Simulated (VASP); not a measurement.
Wanted: the native input for a VASP 6.6.1 run.

```yaml
Task: relaxation of cell and atoms
Functional: PBE
Potentials_or_basis: VASP PAW PBE potentials, release 64 (Nd_3, H), 4f in core
Cutoff: 500 eV
k_mesh: 6 × 6 × 2
Occupations: gaussian, width 0.1 eV
Spin: no spin polarisation
Dipole_correction: no
Mended: yes
Further_INCAR_settings: ALGO = Normal; EDIFF = 1e-07; IBRION = 2; EDIFFG = -0.04; NSW = 90; ISIF = 3
```

The structure of Nd3H lies in POSCAR:

```
Nd3H
1.0
    3.0671848500      0.0000000000      0.0000000000
   -1.5335924300      2.6562600000      0.0000000000
    0.0000000000      0.0000000000      9.7494109800
Nd H
3 1
Direct
    0.6666666700      0.3333333300      0.5000000000
    0.3333333300      0.6666666700      0.2491667100
    0.3333333300      0.6666666700      0.7508332900
    0.6666666700      0.3333333300      0.0000000000
```

The cell was built from a structure type or drawn by symmetry, and may not be a known phase.

These files were run (other wordings do the same):

INCAR

```
  PREC = Accurate
  ENCUT = 500
  EDIFF = 1E-7
  ISMEAR = 0
  SIGMA = 0.1
  LREAL = False
  LASPH = True
  NELM = 200
  ALGO = Normal
  ISIF = 3
  LWAVE = False
  LCHARG = False
  GGA = PE
  IBRION = 2
  NSW = 90
  EDIFFG = -0.04
  GGA_COMPAT = False
  NELMIN = 4
  LMAXMIX = 6
```

KPOINTS

```
regular mesh
0
Gamma
  6 6 2
```

Potentials or basis: VASP PAW PBE potentials, release 64 (Nd_3, H), 4f in core.

Run with:

```sh
$ cat potpaw_PBE.64/Nd_3/POTCAR potpaw_PBE.64/H/POTCAR > POTCAR
$ mpirun -np 1 vasp_std > vasp.out
```

Results of the run:

```json
{
 "Relaxed volume": "26.67 Å³/atom",
 "Relaxed cell": "a = 3.657 Å, b = 3.657 Å, c = 9.213 Å, α = 90.00°, β = 90.00°, γ = 120.00°",
 "Space group after relaxing (to 0.1 Å)": "P-6m2 (No. 187)",
 "Pressure after relaxing": "0.0 GPa",
 "Largest force after relaxing": "0.007 eV/Å",
 "Band gap on the k mesh": "zero (bands 17 and 18 overlap by 0.74 eV)"
}
```

Caveat: the k points lie up to 0.34 Å⁻¹ apart in the final cell, too coarse for converged energies and pressures of a metal; the electronic state changed during the relaxation; the volume moved by over 15 % at a fixed basis, so the end points are rough; spin-orbit coupling is left out, which moves the levels of the heavy elements; the 4f electrons are frozen in the core, so they carry no moment and show no levels.

Wall time 3.3 min on 1 thread of Intel(R) Xeon(R) 6975P-C (Granite Rapids), on a shared host, peak memory 0.22 GiB.
